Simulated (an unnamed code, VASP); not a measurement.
## Cross-check of InSe between VASP and the unnamed code

Wanted: the spread between two codes on one cell, functional and k mesh.

Program: the unnamed code. Level of theory: plane waves, with VASP 6.6.1 beside it; single point at PBEsol. Results are calculated unless marked as measured.

The database entry behind the starting cell differs from later determinations by our own check (c about 1.5 % long), so it need not match the best structure at ambient conditions.

### 1. The structure

The structure is trigonal, space group R3m (No. 160). The conventional cell has a = 4.000 Å, b = 4.000 Å, c = 25.320 Å, α = 90.00°, β = 90.00°, γ = 120.00°. Nearest to In lie 3 Se at 2.63 Å and 1 In at 2.82 Å. In has 3 Se at 2.64 Å and 1 In at 2.82 Å nearest. Nearest to Se lie 3 In at 2.63 Å. Nearest to Se lie 3 In at 2.64 Å. Farther neighbours and most contacts between anions are not listed.

Coordinates:

```
In Se
1.0
     2.00000    1.15470    8.44000
    -2.00000    1.15470    8.44000
     0.00000   -2.30940    8.44000
In Se
2 2
Direct
  0.88860 0.88860 0.88860
  0.00000 0.00000 0.00000
  0.17190 0.17190 0.17190
  0.38350 0.38350 0.38350
```

### 2. VASP: single point, PBEsol

With cell and atoms fixed, the geometry can't cause a difference; cores, projectors, grids and the points listed under the comparison can.

Lines of VASP's logs that name or quote its potential files are left out.

INCAR

```
SYSTEM = InSe
PREC = Accurate
ENCUT = 400
EDIFF = 1E-05
NELM = 100
ISMEAR = 0
SIGMA = 0.05
LREAL = .FALSE.
ALGO = Normal
GGA = PS
NBANDS = 25
LORBIT = 11
LWAVE = .FALSE.
LCHARG = .FALSE.
KPAR = 4
```

POSCAR

```
InSe
1.0
    2.0000000000      1.1547005384      8.4400000000
   -2.0000000000      1.1547005384      8.4400000000
    0.0000000000     -2.3094010768      8.4400000000
In Se
2 2
Direct
    0.8886000000      0.8886000000      0.8886000000
    0.0000000000      0.0000000000      0.0000000000
    0.1719000000      0.1719000000      0.1719000000
    0.3835000000      0.3835000000      0.3835000000
```

KPOINTS

```
Automatic mesh
0
Gamma
6 6 6
0 0 0
```

PAW data sets: In_d and Se (PBE family, release 64).

Started as:

```console
> mpirun -np 4 vasp_std
```

Numbers of over 12 decimals in the logs are rounded to 6 here.

The program printed:

```text
[banner, memory and clock lines left out]
running    4 mpi-ranks, on    1 nodes
 distrk:  each k-point on    1 cores,    4 groups
 distr:  one band on    1 cores,    1 groups

 POSCAR found type information on POSCAR InSe
 POSCAR found :  2 types and       4 ions
|                                                                             |
|               ----> ADVICE to this user running VASP <----                  |
|                                                                             |
|     You enforced a specific xc type in the INCAR file but a different       |
|     [... a line on the potential file left out ...]
|     I HOPE YOU KNOW WHAT YOU ARE DOING!                                     |
|                                                                             |

 LDA part: xc-table for (Slater+PW92), standard interpolation
 POSCAR, INCAR and KPOINTS ok, starting setup
 FFT: planning ... GRIDC
 FFT: planning ... GRID_SOFT
 FFT: planning ... GRID
 WAVECAR not read
 entering main loop
       N       E                     dE             d eps       ncg     rms          rms(c)
DAV:   1     0.305342862351E+03    0.30534E+03   -0.15129E+04  1600   0.139E+03
DAV:   2     0.182139938229E+02   -0.28713E+03   -0.28131E+03  1634   0.360E+02
DAV:   3    -0.147688208670E+02   -0.32983E+02   -0.32580E+02  2115   0.139E+02
DAV:   4    -0.159913676440E+02   -0.12225E+01   -0.12208E+01  1800   0.296E+01
DAV:   5    -0.160481802710E+02   -0.56813E-01   -0.56807E-01  2663   0.569E+00    0.652E+00
DAV:   6    -0.156159275206E+02    0.43225E+00   -0.93210E-01  2166   0.167E+01    0.393E+00
DAV:   7    -0.155844966500E+02    0.31431E-01   -0.34383E-01  2242   0.475E+00    0.110E+00
DAV:   8    -0.155809691521E+02    0.35275E-02   -0.31955E-02  2444   0.207E+00    0.552E-01
DAV:   9    -0.155810822231E+02   -0.11307E-03   -0.47174E-03  1904   0.494E-01    0.137E-01
DAV:  10    -0.155811042778E+02   -0.22055E-04   -0.32041E-04  2311   0.137E-01    0.696E-02
DAV:  11    -0.155811632442E+02   -0.58966E-04   -0.11913E-04  1757   0.107E-01    0.182E-02
DAV:  12    -0.155811595160E+02    0.37281E-05   -0.11022E-05  1173   0.462E-02
   1 F= -.15581160E+02 E0= -.15581160E+02  d E =-.629762E-08
```

Parts of OUTCAR (step 2):

```text
ion  position               nearest neighbor table
   1  0.889  0.889  0.889-   3 2.63   3 2.63   3 2.63   2 2.82
   2  0.000  0.000  0.000-   4 2.64   4 2.64   4 2.64   1 2.82
   3  0.172  0.172  0.172-   1 2.63   1 2.63   1 2.63
   4  0.383  0.383  0.383-   2 2.64   2 2.64   2 2.64

  LATTYP: Found a trigonal (rhomboedric) cell.
 ALAT       =     8.7502533297
 COS(alpha) =     0.8955162542

 Subroutine GETGRP returns: Found  6 space group operations
 (whereof  6 operations were pure point group operations)

The static configuration has the point symmetry C_3v.

 Found     32 irreducible k-points:

   k-points           NKPTS =     32   k-points in BZ     NKDIM =     32   number of bands    NBANDS=     25

   dimension x,y,z NGX =    60 NGY =   60 NGZ =   60
   dimension x,y,z NGXF=   120 NGYF=  120 NGZF=  120

   ENCUT  =  400.0 eV  29.40 Ry    5.42 a.u.  14.27 14.27 14.27*2*pi/ulx,y,z

   NELECT =      38.0000    total number of electrons

 k-points in reciprocal lattice and weights: Automatic mesh
   0.00000000  0.00000000  0.00000000       0.005
   0.16666667 -0.00000000  0.00000000       0.028
   0.33333333 -0.00000000  0.00000000       0.028
   0.50000000 -0.00000000  0.00000000       0.014
   0.16666667  0.16666667  0.00000000       0.028
   0.33333333  0.16666667  0.00000000       0.056
   0.50000000  0.16666667  0.00000000       0.056
  -0.33333333  0.16666667 -0.00000000       0.056
  -0.16666667  0.16666667  0.00000000       0.028
[...]
-0.33333333  0.50000000  0.33333333       0.028
   0.50000000  0.50000000  0.50000000       0.005

 average (electrostatic) potential at core
       1 -97.0128       2 -97.0087       3 -54.0565       4 -54.0505

 E-fermi :   4.1397

 k-point     1 :       0.0000    0.0000    0.0000
  band No.  band energies     occupation
    ...
     15       2.4231      2.00000
     16       2.6653      2.00000
     17       2.6653      2.00000
     18       2.7586      2.00000
     19       2.7586      2.00000
     20       5.5945      0.00000
     21       5.9633      0.00000
     22       8.3268      0.00000
     23       8.3268      0.00000
     24       9.0797      0.00000
    ...

 k-point     2 :       0.1667   -0.0000    0.0000
  band No.  band energies     occupation
    ...
     15       1.2169      2.00000
     16       2.1104      2.00000
     17       2.3390      2.00000
     18       2.4742      2.00000
     19       2.9077      2.00000
     20       6.0582      0.00000
     21       6.6414      0.00000
     22       7.6328      0.00000
     23       8.4346      0.00000
     24       8.5707      0.00000
    ...

 k-point     3 :       0.3333   -0.0000    0.0000
  band No.  band energies     occupation
    ...
     15       0.1111      2.00000
     16       1.8305      2.00000
     17       1.8394      2.00000
     18       1.9558      2.00000
     19       2.7738      2.00000
     20       5.4273      0.00000
     21       5.9532      0.00000
     22       7.6409      0.00000
     23       8.1232      0.00000
     24       8.7571      0.00000
    ...

  Total        0.4421961      0.4421961     -0.3263257      0.0000000      0.0000000      0.0000000
  in kB        6.0580446      6.0580446     -4.4706310      0.0000000      0.0000000      0.0000000
  external PRESSURE =       2.5484861 kB  Pullay stress =       0.0000000 kB

  energy-cutoff  :      400.00
  volume of cell :      116.95
      direct lattice vectors                 reciprocal lattice vectors
     2.000000000  1.154700538  8.440000000     0.250000000  0.144337567  0.039494471
    -2.000000000  1.154700538  8.440000000    -0.250000000  0.144337567  0.039494471
     0.000000000 -2.309401077  8.440000000     0.000000000 -0.288675135  0.039494471

 POSITION                                       TOTAL-FORCE (eV/Angst)
 -----------------------------------------------------------------------------------
      0.00000      0.00000     22.49935         0.000000     -0.000000      0.319944
      0.00000      0.00000      0.00000         0.000000     -0.000000     -0.301525
      0.00000      0.00000      4.35251         0.000000      0.000000     -0.106409
      0.00000      0.00000      9.71022         0.000000      0.000000      0.087990
 -----------------------------------------------------------------------------------
    total drift:                               -0.000000      0.000000      0.000546

  FREE ENERGIE OF THE ION-ELECTRON SYSTEM (eV)
  ---------------------------------------------------
  free  energy   TOTEN  =       -15.5811595160 eV

  energy  without entropy=      -15.5811595097  energy(sigma->0) =      -15.58115951

 total charge
# of ion       s       p       d       tot
------------------------------------------
    1        0.857   0.675   9.886  11.418
    2        0.857   0.673   9.886  11.416
    3        1.474   2.329   0.024   3.827
    4        1.475   2.328   0.024   3.826
--------------------------------------------------
tot          4.663   6.005  19.819  30.487

[... 3 further parts left out ...]
```

The run ends at a pressure of 0.25 GPa, with forces up to 0.32 eV/Å.

### 3. The unnamed code: single point, PBEsol

The unnamed code runs on its default PAW (the set named soft_2) files.

The same cell, functional, mesh and smearing now go to the unnamed code, which takes its cutoff from its data sets.

input.yaml

```yaml
crystal:
  lattice:
    - [2.0, 1.1547005384, 8.44]
    - [-2.0, 1.1547005384, 8.44]
    - [0.0, -2.3094010768, 8.44]
  atoms:
    - { symbol: In, position: [0.8886, 0.8886, 0.8886] }
    - { symbol: In, position: [0.0, 0.0, 0.0] }
    - { symbol: Se, position: [0.1719, 0.1719, 0.1719] }
    - { symbol: Se, position: [0.3835, 0.3835, 0.3835] }
hamiltonian:
  xc: pbesol
  pseudopotentials: { kind: paw }
kpoints:
  mp_grid: { grid: [6, 6, 6] }
scf:
  occupations: { method: gaussian, width: 0.05 }
  n_extra_bands: 5
output:
  forces: true
  stress: true
  eigenvalues: true
```

Started as:

```console
> dft run input.yaml --threads 2 --pin off --max-ram 4608MiB --backend cpu --events-out ev --progress --plain --runs-dir out
```

The program printed:

```text
basis.fft_grid_basis auto: the FFT boxes are laid along the combinations [[1, 0, -1], [0, 1, -1], [0, 0, 1]] of the cell's own vectors, 4.000, 4.000 and 8.750 Å long. The dense box has 27×27×60 points. Along the cell's own vectors, as sized, it would have 60×60×60, 4.94 times as many. Of the 6 symmetry operations that the crystal satisfies within crystal.symmetry.tolerance (time reversal apart; of a slab, those that  [...]
scf.n_extra_bands = 5 over 29 filled bands (N_el = 58.0): the run solves 34 bands
Engine: dft, aarch64-unknown-linux-gnu
Pseudopotentials: kind: paw
Pseudopotential: In, paw, valence charge 13, recommended cutoff 420 eV (normal), In.paw
Pseudopotential: Se, paw, valence charge 16, recommended cutoff 420 eV (normal), Se.paw
Functional definition: PBEsol
  exchange = pbesol_x
  correlation = pbesol_c
Crystal: 4 atoms, lattice volume = 116.948 Å³
Basis set: ecut = 420 eV, 2309 PW (Γ), FFT grids on a1−a3, a2−a3, a3, exchange–correlation on 54×54×120 points (8 copies of the dense FFT grid, shifted against one another)
Bands: 34, of which v1, the nominal top of the filled ones, is band 29 counted from 1 (28 counted from 0)
Symmetry: 6 space group operations
Space group: R3m (ITA 160), of the structure as read, at distance tolerance 4.9e-5 Å
k-points: 32 of 216 (time reversal used)
Non-local potential: In, projectors of the file, l = 0: 2, l = 1: 2, l = 2: 2, l = 3: 2
Non-local potential: Se, projectors of the file, l = 0: 2, l = 1: 2, l = 2: 3, l = 3: 1
PAW form: soft (Blöchl's): semilocal exchange-correlation on the pseudo side does not see the compensation charge
PAW frozen core: In, regenerated for the run's functional, and the local potential with it (the file was generated under x = pbe(κ = 0.804, μ = 0.219515), c = pbe(β = 0.066725))
PAW frozen core: Se, regenerated for the run's functional, and the local potential with it (the file was generated under x = pbe(κ = 0.804, μ = 0.219515), c = pbe(β = 0.066725))
PAW one-centre angular grid: In, 590 points (default); XC on 64 Gauss nodes
PAW one-centre angular grid: Se, 590 points (default); XC on 64 Gauss nodes
Initial density: superposition of atomic densities (neutral atoms: chi_scale 0, normalization atom), corrected by the library's trained network
Initial wavefunctions: pseudopotential atomic-orbital guess
Functional: x = pbesol(κ = 0.804, μ = 0.123457), c = pbesol(β = 0.046)
SCF iter   1: F=—  HF=-21901.159175 eV  |F-HF|=—  |Δ(HF+E_count)|=         —  Δρ=4.19e-3  dr2=4.56e-2  ethr=1.77e-3  ⟨swp⟩=6.3  Hψ=4584  notcnv=0
preconditioner: auto → Resta (q_TF=auto, 2.427 Å⁻¹)  ε∞=3.5  [insulator: Δε(μ)=0.330 eV  Ē_g=13.429 eV  σ=0.050 eV  W_gap=1.00  n_scr=30 (ndim 8)  ℏωp=21.2 eV  f_vac=0.086  D(μ)=0.00/eV (n_scr^D=0)  ε∞_Penn≈3.5]
SCF iter   2: F=—  HF=-21901.148082 eV  |F-HF|=—  |Δ(HF+E_count)|=   1.11e-2  Δρ=1.48e-3  dr2=2.69e-3  ethr=7.86e-5  ⟨swp⟩=2.2  Hψ=1534  notcnv=0  defer=31
SCF iter   3: F=—  HF=-21901.147740 eV  |F-HF|=—  |Δ(HF+E_count)|=   3.42e-4  Δρ=6.15e-4  dr2=5.47e-4  ethr=4.64e-6  ⟨swp⟩=2.0  Hψ=1526  notcnv=0  defer=31
SCF iter   4: F=—  HF=-21901.147812 eV  |F-HF|=—  |Δ(HF+E_count)|=   7.17e-5  Δρ=1.89e-4  dr2=5.35e-5  ethr=9.43e-7  ⟨swp⟩=2.0  Hψ=1284  notcnv=0  defer=31
SCF iter   5: F=—  HF=-21901.147841 eV  |F-HF|=—  |Δ(HF+E_count)|=   2.91e-5  Δρ=4.19e-5  dr2=2.40e-6  ethr=9.23e-8  ⟨swp⟩=2.0  Hψ=1322  notcnv=0  defer=31
SCF iter   6: F=—  HF=-21901.147844 eV  |F-HF|=—  |Δ(HF+E_count)|=   3.01e-6  Δρ=9.49e-6  dr2=1.41e-7  ethr=4.14e-9  ⟨swp⟩=2.2  Hψ=1628  notcnv=0  defer=31
SCF iter   7: F=-21901.147844 eV  HF=-21901.147844 eV  |F-HF|=6.21e-9  |Δ(HF+E_count)|=   1.64e-7  Δρ=3.16e-6  dr2=1.46e-8  ethr=1.72e-10  ⟨swp⟩=8.7  Hψ=4607  notcnv=0
SCF 1 converged in 7 iterations: F = -21901.147844 eV  dr2 = 1.46e-8
  greatest PAW one-centre occupation: 1.000 electrons in one spin orbital (limit 2), on the Se atom at site 2 (counted from 0), in its partial waves of l = 2
SCF converged after 7 iterations
Free energy (F): -21901.147844 eV
Harris-Foulkes:  -21901.147844 eV  (|F-HF|=6.21e-9)
Internal energy: -21901.147844 eV  (E = F + TS)
E sigma→0 (E₀):  -21901.147844 eV
Fermi energy:    7.317236 eV
--- Per-component energies (eV) ---
  E_band       = -920.927795
  E_kinetic    = 723.341991
  E_local      = -7924.263370  (includes V_loc(G=0)·N_el)
  E_nonlocal   = -448.440569
  E_hartree    = 3647.021021
  E_xc         = -632.965994
  E_vxc        = -395.085241  (∫ρ·V_xc dr)
  E_paw        = -11904.124650  (= ΣΔE_a)
  E_vpaw       = -170.525461  (= ΣTr[D̂ρ^β])
  E_aug_tail   = -0.001163  (compensation charges beyond the density's cutoff)
  E_ewald      = -5364.203816
  E_core_change = 2.488706  (= ΣΔE_core)
  E_smearing   = -0.000000  (= −TS)
  E_closure    = 0.000000  (closes the sum)
  Σ components = -21901.147844   (vs F -21901.147844, Δ=0.00e0)
--- Forces (eV/Å), atoms counted from 1 ---
  atom   1  In     0.00000000    -0.00000000     0.29842358
  atom   2  In     0.00000000     0.00000000    -0.28032747
  atom   3  Se     0.00000000     0.00000000    -0.08593969
  atom   4  Se     0.00000000    -0.00000000     0.06783093
  max |Σ_I F_I| component: 1.26e-5 eV/Å
--- Stress (GPa, compression-positive) ---
        0.529367       0.000000       0.000000
        0.000000       0.529367      -0.000000
        0.000000      -0.000000      -0.500404
  P = ⅓ Tr σ = 0.1861 GPa (1.861 kbar)
--- Band table (eV; the first three rows and the last of 32) ---
  k-point 0: bands = [... 25 lower, 5.8434, 5.8434, 5.9371, 5.9371, 8.7830, 9.1473, 11.5100, 11.5100, ... 1 higher]
  k-point 1: bands = [... 25 lower, 5.2883, 5.5179, 5.6533, 6.0820, 9.2412, 9.8243, 10.8137, 11.6199, ... 1 higher]
  k-point 2: bands = [... 25 lower, 5.0103, 5.0138, 5.1359, 5.9462, 8.6092, 9.1350, 10.8247, 11.3070, ... 1 higher]
  k-point 31: bands = [... 25 lower, 5.7747, 6.0123, 6.0123, 7.1463, 7.4882, 9.2124, 11.4257, 11.4257, ... 1 higher]
```

Wall time 4.5 s (2 threads of Arm Neoverse V2, shared host); peak memory 0.36 GiB; 8.5 s of CPU time.

The column dr2 measures how far the density is from self-consistency, as an energy; F and HF (Harris–Foulkes) agree once it is small.

The run ends at a pressure of 0.19 GPa, with forces up to 0.30 eV/Å.

### 4. Differences

Known differences besides the PAW data sets themselves: the data sets hold 58 valence electrons in the unnamed code (default PAW (the set named soft_2) files) and 38 in VASP; the cutoff is 420 eV in the unnamed code and 400 eV in VASP; the unnamed code makes its cores anew for this functional, VASP keeps those of its PBE data sets; VASP leaves aspherical gradient terms in its spheres out (LASPH is not set), the unnamed code keeps them. Total energies have different zeros and are not compared.

Compared:

```tsv
quantity	unnamed code	VASP	difference
pressure (GPa)	0.19	0.25	-0.07
gap on the k mesh (eV)	0.342	0.326	+0.016
```

Forces (eV/Å; atoms numbered as in POSCAR):

```tsv
atom	unnamed code x, y, z	VASP x, y, z
In1	0.000, 0.000, 0.298	0.000, 0.000, 0.320
In2	0.000, 0.000, -0.280	0.000, 0.000, -0.302
Se3	0.000, 0.000, -0.086	0.000, 0.000, -0.106
Se4	0.000, 0.000, 0.068	0.000, 0.000, 0.088
```

The forces differ by 12 meV/Å r.m.s., which is 9.0 % of the r.m.s. force of 0.13 eV/Å (both taken over all components). The unnamed code's pressure holds a Pulay correction of 0.03 GPa; VASP's holds none.

### 5. What moves the difference

The difference is large enough to ask for its cause, so further runs change the set-up of one program at a time, as the table lists.

```tsv
run	r.m.s. force difference (meV/Å)
as above	12
cores kept as stored, as VASP does, whose cores stay as stored	11
The unnamed code's larger PAW set (cutoff 620 eV)	12
norm-conserving potentials (cutoff 1170 eV)	6.7
```

Wall times of the further runs, in the table's order: the unnamed code 4.3 s, the unnamed code 13 s and the unnamed code 17 s, on 2 threads of Arm Neoverse V2, shared host.

### 6. Summary of results

```json
{
  "r.m.s. force difference (single point, PBEsol)": "12 meV/Å"
}
```

What this shows: The r.m.s. force difference is 12 meV/Å (single point, PBEsol), at about the 12 meV/Å picked in this series as the mark of a large difference. For single point, PBEsol: norm-conserving potentials (cutoff 1170 eV) cuts the r.m.s. force difference from 12 to 6.7 meV/Å; whether that points to the cause isn't shown, since only the unnamed code's side was varied. 1 further run on this material is not shown. How closely two codes agree says nothing of how well the functional describes the real material.

[Lines on the potential files, build, host, timing and source positions are cut from VASP's logs without a mark.]

[Logs are printed without paths, hosts, clocks, repeated set-up lines and the standing remarks that a program may print on its own settings, such as how far it seeks lower states.]

[Hosts, paths, dates, database ids (printed as entryN), source tags and the programs' standing remarks are cut or masked in the printed files.]
